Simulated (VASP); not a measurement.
# La2Ce2O7 (Fd-3m) in VASP: electric field gradients with r2SCAN

Aim: the electric field gradients of La2Ce2O7 with r2SCAN.

All numbers are computed with VASP 6.6.1; they aren't measurements. Logs are shortened: lines on timing, memory, paths and dates and some standing lists are left out, and cuts for length are marked.

### Step 1. The cell of the first run

Symmetry: Fd-3m, No. 227, cubic system. Conventional cell: a = 11.177 Å, b = 11.177 Å, c = 11.177 Å, α = 90.00°, β = 90.00°, γ = 90.00°. Within 3.2 Å of La (site symmetry -3m) lie 8 O at 2.42 to 2.63 Å. Ce (site symmetry -3m) has 6 O at 2.24 Å within 3.0 Å. O (site symmetry -43m) has 4 La at 2.42 Å and 6 O at 3.14 Å within 3.2 Å. O (site symmetry 2mm) has 2 Ce at 2.24 Å and 2 La at 2.63 Å and 4 O at 2.84 Å within 3.0 Å.

### Step 2. Electric field gradients, r2SCAN

The input, POSCAR:

```
La2Ce2O7
1.0
    0.0000000000      5.5886877500      5.5886877500
    5.5886877500      0.0000000000      5.5886877500
    5.5886877500      5.5886877500      0.0000000000
La Ce O
4 4 14
Direct
    0.1250000000      0.6250000000      0.6250000000
    0.6250000000      0.6250000000      0.6250000000
    0.6250000000      0.1250000000      0.6250000000
    0.6250000000      0.6250000000      0.1250000000
    0.1250000000      0.6250000000      0.1250000000
    0.1250000000      0.1250000000      0.6250000000
    0.1250000000      0.1250000000      0.1250000000
    0.6250000000      0.1250000000      0.1250000000
    0.5000000000      0.5000000000      0.5000000000
    0.7500000000      0.7500000000      0.7500000000
    0.2193503600      0.7806496400      0.7806496400
    0.7806496400      0.2193503600      0.7806496400
    0.2193503600      0.2193503600      0.7806496400
    0.2193503600      0.7806496400      0.2193503600
    0.7806496400      0.7806496400      0.2193503600
    0.4693503600      0.0306496400      0.0306496400
    0.7806496400      0.2193503600      0.2193503600
    0.0306496400      0.4693503600      0.0306496400
    0.4693503600      0.0306496400      0.4693503600
    0.0306496400      0.0306496400      0.4693503600
    0.4693503600      0.4693503600      0.0306496400
    0.0306496400      0.4693503600      0.4693503600
```

The input, INCAR.step1:

```
SYSTEM = La2Ce2O7
PREC     = Accurate       ! precision mode
ENCUT    = 520            ! plane-wave cutoff, eV
ISMEAR   = -1             ! smearing method
SIGMA    = 0.02           ! smearing width, eV
LREAL    = Auto         
LASPH    = .TRUE.         ! aspherical terms in the spheres
NELM     = 100            ! most SCF steps
NBANDS   = 105            ! bands
GGA      = PE             ! functional
ALGO     = Normal         ! electronic algorithm
EDIFF    = 1E-4           ! SCF threshold, eV
LWAVE    = .TRUE.         ! write WAVECAR
LCHARG   = .FALSE.        ! write CHGCAR
```

The input, INCAR.step2:

```
SYSTEM = La2Ce2O7
PREC     = Accurate       ! precision mode
ENCUT    = 520            ! plane-wave cutoff, eV
EDIFF    = 1E-8           ! SCF threshold, eV
ISMEAR   = -1             ! smearing method
SIGMA    = 0.02           ! smearing width, eV
LREAL    = Auto         
LASPH    = .TRUE.         ! aspherical terms in the spheres
NELM     = 100            ! most SCF steps
ALGO     = Normal         ! electronic algorithm
ISIF     = 2              ! what is computed and relaxed
LWAVE    = .FALSE.        ! write WAVECAR
LCHARG   = .FALSE.        ! write CHGCAR
METAGGA  = R2SCAN         ! meta-GGA
LMIXTAU  = .TRUE.       
LEFG     = .TRUE.       
NBANDS   = 105            ! bands
ISTART   = 1
```

The input, KPOINTS:

```
Automatic mesh
0
G
  4 4 4
  0 0 0
```

Potentials or basis: VASP PAW PBE potentials, release 64 (La, Ce, O).

The run is started by

```console
$ cat potpaw_PBE.64/La/POTCAR potpaw_PBE.64/Ce/POTCAR potpaw_PBE.64/O/POTCAR > POTCAR
$ cp INCAR.step1 INCAR
$ mpirun -np 1 vasp_std > vasp.out
$ cp INCAR.step2 INCAR
$ mpirun -np 1 vasp_std > vasp.out
```

OUTCAR:

```text
SYSTEM = La2Ce2O7
   PREC = Accurate
   ENCUT = 520
   EDIFF = 1E-8
   ISMEAR = -1
   LREAL = Auto
   LASPH = .TRUE.
   NELM = 100
   ISIF = 2
   METAGGA = R2SCAN
   ISTART = 1

 ion  position               nearest neighbor table
   1  0.125  0.625  0.625-   9 2.42  10 2.42  11 2.63  13 2.63  14 2.63  18 2.63  20 2.63  22 2.63

   2  0.625  0.625  0.625-   9 2.42  10 2.42  11 2.63  12 2.63  15 2.63  19 2.63  21 2.63  22 2.63

   3  0.625  0.125  0.625-   9 2.42  10 2.42  12 2.63  13 2.63  16 2.63  17 2.63  19 2.63  20 2.63
[... 7 lines left out ...]
   9  0.500  0.500  0.500-   2 2.42   1 2.42   3 2.42   4 2.42
  10  0.750  0.750  0.750-   2 2.42   1 2.42   3 2.42   4 2.42
  11  0.219  0.781  0.781-   5 2.24   6 2.24   1 2.63   2 2.63
  12  0.781  0.219  0.781-   6 2.24   8 2.24   2 2.63   3 2.63
  13  0.219  0.219  0.781-   6 2.24   7 2.24   1 2.63   3 2.63
  14  0.219  0.781  0.219-   5 2.24   7 2.24   1 2.63   4 2.63
  15  0.781  0.781  0.219-   5 2.24   8 2.24   2 2.63   4 2.63
  16  0.469  0.031  0.031-   7 2.24   8 2.24   3 2.63   4 2.63
  17  0.781  0.219  0.219-   7 2.24   8 2.24   3 2.63   4 2.63
  18  0.031  0.469  0.031-   5 2.24   7 2.24   1 2.63   4 2.63
  19  0.469  0.031  0.469-   6 2.24   8 2.24   2 2.63   3 2.63
  20  0.031  0.031  0.469-   6 2.24   7 2.24   1 2.63   3 2.63
  21  0.469  0.469  0.031-   5 2.24   8 2.24   2 2.63   4 2.63
  22  0.031  0.469  0.469-   5 2.24   6 2.24   1 2.63   2 2.63

  LATTYP: Found a face centered cubic cell.
 ALAT       =    11.1773755000

  Lattice vectors:

 A1 = (   0.0000000000,   5.5886877500,   5.5886877500)
 A2 = (   5.5886877500,   0.0000000000,   5.5886877500)
 A3 = (   5.5886877500,   5.5886877500,   0.0000000000)

Analysis of symmetry for initial positions (statically):
=====================================================================
 Subroutine PRICEL returns:
 Original cell was already a primitive cell.

 Routine SETGRP: Setting up the symmetry group for a
 face centered cubic supercell.

 Subroutine GETGRP returns: Found 48 space group operations
 (whereof 24 operations were pure point group operations)
 out of a pool of 48 trial point group operations.

The static configuration has the point symmetry T_d .
 The point group associated with its full space group is O_h .

Analysis of symmetry for dynamics (positions and initial velocities):
=====================================================================
 Subroutine PRICEL returns:
 Original cell was already a primitive cell.

 Routine SETGRP: Setting up the symmetry group for a
 face centered cubic supercell.

 Subroutine GETGRP returns: Found 48 space group operations
 (whereof 24 operations were pure point group operations)
 out of a pool of 48 trial point group operations.

The dynamic configuration has the point symmetry T_d .
 The point group associated with its full space group is O_h .

 Subroutine INISYM returns: Found 48 space group operations
 (whereof 24 operations are pure point group operations),
 and found     1 'primitive' translations

----------------------------------------------------------------------------------------

                                     Primitive cell

  volume of cell :     349.1078

  direct lattice vectors                    reciprocal lattice vectors
     0.000000000  5.588687750  5.588687750    -0.089466440  0.089466440  0.089466440
     5.588687750  0.000000000  5.588687750     0.089466440 -0.089466440  0.089466440
     5.588687750  5.588687750  0.000000000     0.089466440  0.089466440 -0.089466440

  length of vectors
     7.903598012  7.903598012  7.903598012     0.154960421  0.154960421  0.154960421

  position of ions in fractional coordinates (direct lattice)
     0.125000000  0.625000000  0.625000000
     0.625000000  0.625000000  0.625000000
     0.625000000  0.125000000  0.625000000
     0.625000000  0.625000000  0.125000000
     0.125000000  0.625000000  0.125000000
     0.125000000  0.125000000  0.625000000
[... 14 lines left out ...]
     0.469350360  0.469350360  0.030649640
     0.030649640  0.469350360  0.469350360

  ion indices of the primitive-cell ions
[... 86 lines left out ...]
   POTIM  = 0.5000    time-step for ionic-motion
   TEBEG  =    0.0;   TEEND  =   0.0 temperature during run
   PSTRESS=    0.0 pullay stress
   NELECT =     176.0000    total number of electrons
   NUPDOWN=      -1.0000    fix difference up-down
   EMIN   =  10.00;   EMAX   =-10.00  energy-range for DOS
   EFERMI =   0.00;   METHOD = LEGACY
   ISMEAR =    -1;   SIGMA  =   0.02  broadening in eV -4-tet -1-fermi 0-gaus
   EFERMI_NEDOS =   21; number of points for ismear=-14 and -15
   IALGO  =     38    algorithm
   IMIX   =      4    mixing-type and parameters
     AMIX     =   0.40;   BMIX     =  1.00
     AMIX_MAG =   1.60;   BMIX_MAG =  1.00
  volume/ion in A,a.u.               =      15.87       107.09
  Fermi-wavevector in a.u.,A,eV,Ry     =   1.302944  2.462208 23.098122  1.697664
  Thomas-Fermi vector in A             =   2.433979
   LORBIT       =      0    0 simple, 1 ext, 2 COOP (PROOUT), +10 PAW based schemes
   METAGGA = R2SCAN    functional components
   LHFCALC =     F    Hartree Fock is set to
   AEXX    =    0.0000 exact exchange contribution
   IVDW    =     0    specifies the selected vdW correction
   LEPSILON=     F    determine dielectric tensor
   LRPA    =     F    only Hartree local field effects (RPA)
 non-spin polarized calculation
  energy-cutoff  :      520.00
  volume of cell :      349.11
 maximum number of plane-waves:      9420
 NGX is ok and might be reduce to    60
   NGX = 29   NGY = 29   NGZ = 29

 number of electron     175.9999987 magnetization

 Free energy of the ion-electron system (eV)
  ---------------------------------------------------
  ext. energy  EPLUGINS =         0.00000000
  ---------------------------------------------------
  free energy    TOTEN  =      -407.93419947 eV

  energy without entropy =     -407.93419947  energy(sigma->0) =     -407.93419947

 E-fermi :   4.9998     XC(G=0): -11.0517

 val. band max:        4.5524759570   @ k =   0.5000   0.5000   0.0000
 cond. band min:       7.0330533365   @ k =   0.5000   0.0000   0.0000
 fundamental gap:      2.4805773795
 Fermi energy:         4.9998242608

 k-point     1 :       0.0000    0.0000    0.0000
  band No.  band energies     occupation
      1     -28.7103      2.00000
      2     -28.5920      2.00000
      3     -28.5920      2.00000
      4     -28.5920      2.00000
      5     -26.1683      2.00000
      6     -26.0477      2.00000
[... 813 lines left out ...]
     99       7.4068      0.00000
    100       7.4068      0.00000
 [bands above 100 left out]

------------------------ aborting loop because EDIFF is reached ----------------------------------------

  FORCE on cell =-STRESS in cart. coord.  units (eV):
  Direction    XX          YY          ZZ          XY          YZ          ZX
  --------------------------------------------------------------------------------------
  -------------------------------------------------------------------------------------
  Total        0.0824476      0.0824476      0.0824476      0.0000000      0.0000000      0.0000000
  in kB        0.3783807      0.3783807      0.3783807      0.0000000      0.0000000      0.0000000
  external PRESSURE =       0.3783807 kB  Pullay stress =       0.0000000 kB

 VOLUME and BASIS-vectors are now :
 -----------------------------------------------------------------------------
  energy-cutoff  :      520.00
  volume of cell :      349.11
      direct lattice vectors                 reciprocal lattice vectors
     0.000000000  5.588687750  5.588687750    -0.089466440  0.089466440  0.089466440
     5.588687750  0.000000000  5.588687750     0.089466440 -0.089466440  0.089466440
     5.588687750  5.588687750  0.000000000     0.089466440  0.089466440 -0.089466440

 POSITION                                       TOTAL-FORCE (eV/Angst)
 -----------------------------------------------------------------------------------
      6.98586      4.19152      4.19152         0.000000     -0.000000      0.000000
      6.98586      6.98586      6.98586         0.000000     -0.000000      0.000000
      4.19152      6.98586      4.19152         0.000000     -0.000000      0.000000
      4.19152      4.19152      6.98586         0.000000     -0.000000      0.000000
      4.19152      1.39717      4.19152         0.000000     -0.000000      0.000000
      4.19152      4.19152      1.39717         0.000000     -0.000000      0.000000
[... 14 lines left out ...]
      2.79434      2.79434      5.24611         0.000000     -0.000000      0.010655
      5.24611      2.79434      2.79434         0.010655     -0.000000      0.000000
 -----------------------------------------------------------------------------------
    total drift:                               -0.000000      0.000000     -0.000000

  FREE ENERGIE OF THE ION-ELECTRON SYSTEM (eV)
  ---------------------------------------------------
  free  energy   TOTEN  =      -407.9341994688 eV

  energy  without entropy=     -407.9341994687  energy(sigma->0) =     -407.93419947

 Electric field gradients (V/A^2)
---------------------------------------------------------------------
 ion       V_xx      V_yy      V_zz      V_xy      V_xz      V_yz
---------------------------------------------------------------------
   1       0.000    -0.000    -0.000    60.935    60.935   -60.934
   2       0.000    -0.000    -0.000   -60.934   -60.934   -60.934
   3      -0.000     0.000    -0.000    60.935   -60.934    60.935
   4      -0.000    -0.000     0.000   -60.934    60.935    60.935
   5       0.000    -0.000     0.000  -182.055   182.056  -182.055
   6       0.000     0.000    -0.000   182.056  -182.055  -182.055
[... 14 lines left out ...]
  21      -8.048    -8.048    16.096     5.339     0.001     0.001
  22      16.096    -8.048    -8.048     0.001     0.001     5.339
---------------------------------------------------------------------

 Electric field gradients after diagonalization (V/A^2)
 (convention: |V_zz| > |V_xx| > |V_yy|)
----------------------------------------------------------------------
 ion       V_xx      V_yy      V_zz     asymmetry (V_yy - V_xx)/ V_zz
----------------------------------------------------------------------
   1      60.935    60.934  -121.870       0.000
   2      60.934    60.934  -121.869       0.000
   3      60.935    60.934  -121.870       0.000
   4      60.935    60.934  -121.870       0.000
   5    -182.056  -182.055   364.111       0.000
   6    -182.056  -182.055   364.111       0.000
[... 14 lines left out ...]
  21     -13.387    -2.709    16.096       0.663
  22     -13.387    -2.709    16.096       0.663
----------------------------------------------------------------------

           NMR quadrupolar parameters

 Cq : quadrupolar parameter    Cq=e*Q*V_zz/h
 eta: asymmetry parameters     (V_yy - V_xx)/ V_zz
 Q  : nuclear electric quadrupole moment in mb (millibarn)
----------------------------------------------------------------------
 ion       Cq(MHz)       eta       Q (mb)
----------------------------------------------------------------------
   1      -0.295       0.000       1.000
   2      -0.295       0.000       1.000
   3      -0.295       0.000       1.000
   4      -0.295       0.000       1.000
   5       0.880       0.000       1.000
   6       0.880       0.000       1.000
[... 14 lines left out ...]
  21       0.039       0.663       1.000
  22       0.039       0.663       1.000
----------------------------------------------------------------------
```

Wall time 49 min (1 thread of Intel Xeon 6975P-C (Granite Rapids), shared host); peak memory 0.7 GiB.

What came out:

| Quantity | Value |
| --- | --- |
| Free energy | -407.9342 eV |
| Pressure | 0.0 GPa |
| Largest force | 0.011 eV/Å |
| Band gap on the k mesh | 2.48 eV (least direct gap 2.49 eV) |
| Largest electric field gradient by atom | La -121.9; Ce +364.1; O +0.0, +16.1 (each value once) V/Å² |

Forces on the atoms (eV/Å):
```
La   0.000  0.000  0.000
La   0.000  0.000  0.000
La   0.000  0.000  0.000
La   0.000  0.000  0.000
Ce   0.000  0.000  0.000
Ce   0.000  0.000  0.000
Ce   0.000  0.000  0.000
Ce   0.000  0.000  0.000
O    0.000  0.000  0.000
O    0.000  0.000  0.000
O   -0.011  0.000  0.000
O    0.000 -0.011  0.000
O    0.000  0.000  0.011
O    0.000  0.011  0.000
O    0.000  0.000 -0.011
O   -0.011  0.000  0.000
O    0.011  0.000  0.000
O    0.000 -0.011  0.000
O    0.000  0.011  0.000
O    0.000  0.000 -0.011
O    0.000  0.000  0.011
O    0.011  0.000  0.000
```

Electric field gradients, principal values (V/Å²):
| atom | least | middle | greatest (by size) |
| --- | --- | --- | --- |
| 1 La | 60.934 | 60.935 | -121.870 |
| 2 La | 60.934 | 60.934 | -121.869 |
| 3 La | 60.934 | 60.935 | -121.870 |
| 4 La | 60.934 | 60.935 | -121.870 |
| 5 Ce | -182.055 | -182.056 | 364.111 |
| 6 Ce | -182.055 | -182.056 | 364.111 |
| 7 Ce | -182.056 | -182.056 | 364.112 |
| 8 Ce | -182.055 | -182.056 | 364.111 |
| 9 O | -0.001 | -0.001 | 0.002 |
| 10 O | -0.001 | -0.001 | 0.002 |
| 11 O | -2.709 | -13.387 | 16.096 |
| 12 O | -2.709 | -13.387 | 16.096 |
| 13 O | -2.710 | -13.386 | 16.096 |
| 14 O | -2.710 | -13.386 | 16.096 |
| 15 O | -2.709 | -13.387 | 16.096 |
| 16 O | -2.710 | -13.386 | 16.096 |
| 17 O | -2.710 | -13.386 | 16.096 |
| 18 O | -2.710 | -13.386 | 16.096 |
| 19 O | -2.709 | -13.387 | 16.096 |
| 20 O | -2.710 | -13.386 | 16.096 |
| 21 O | -2.709 | -13.387 | 16.096 |
| 22 O | -2.709 | -13.387 | 16.096 |

Caveat: without QUAD_EFG the Cq values of the log hold for a quadrupole moment of 1 mb, not for the nuclei; the PAW data sets were made with another functional, which shifts forces and pressure a little; spin-orbit coupling is left out, which moves the levels of the heavy elements. A k mesh can miss the band edges.
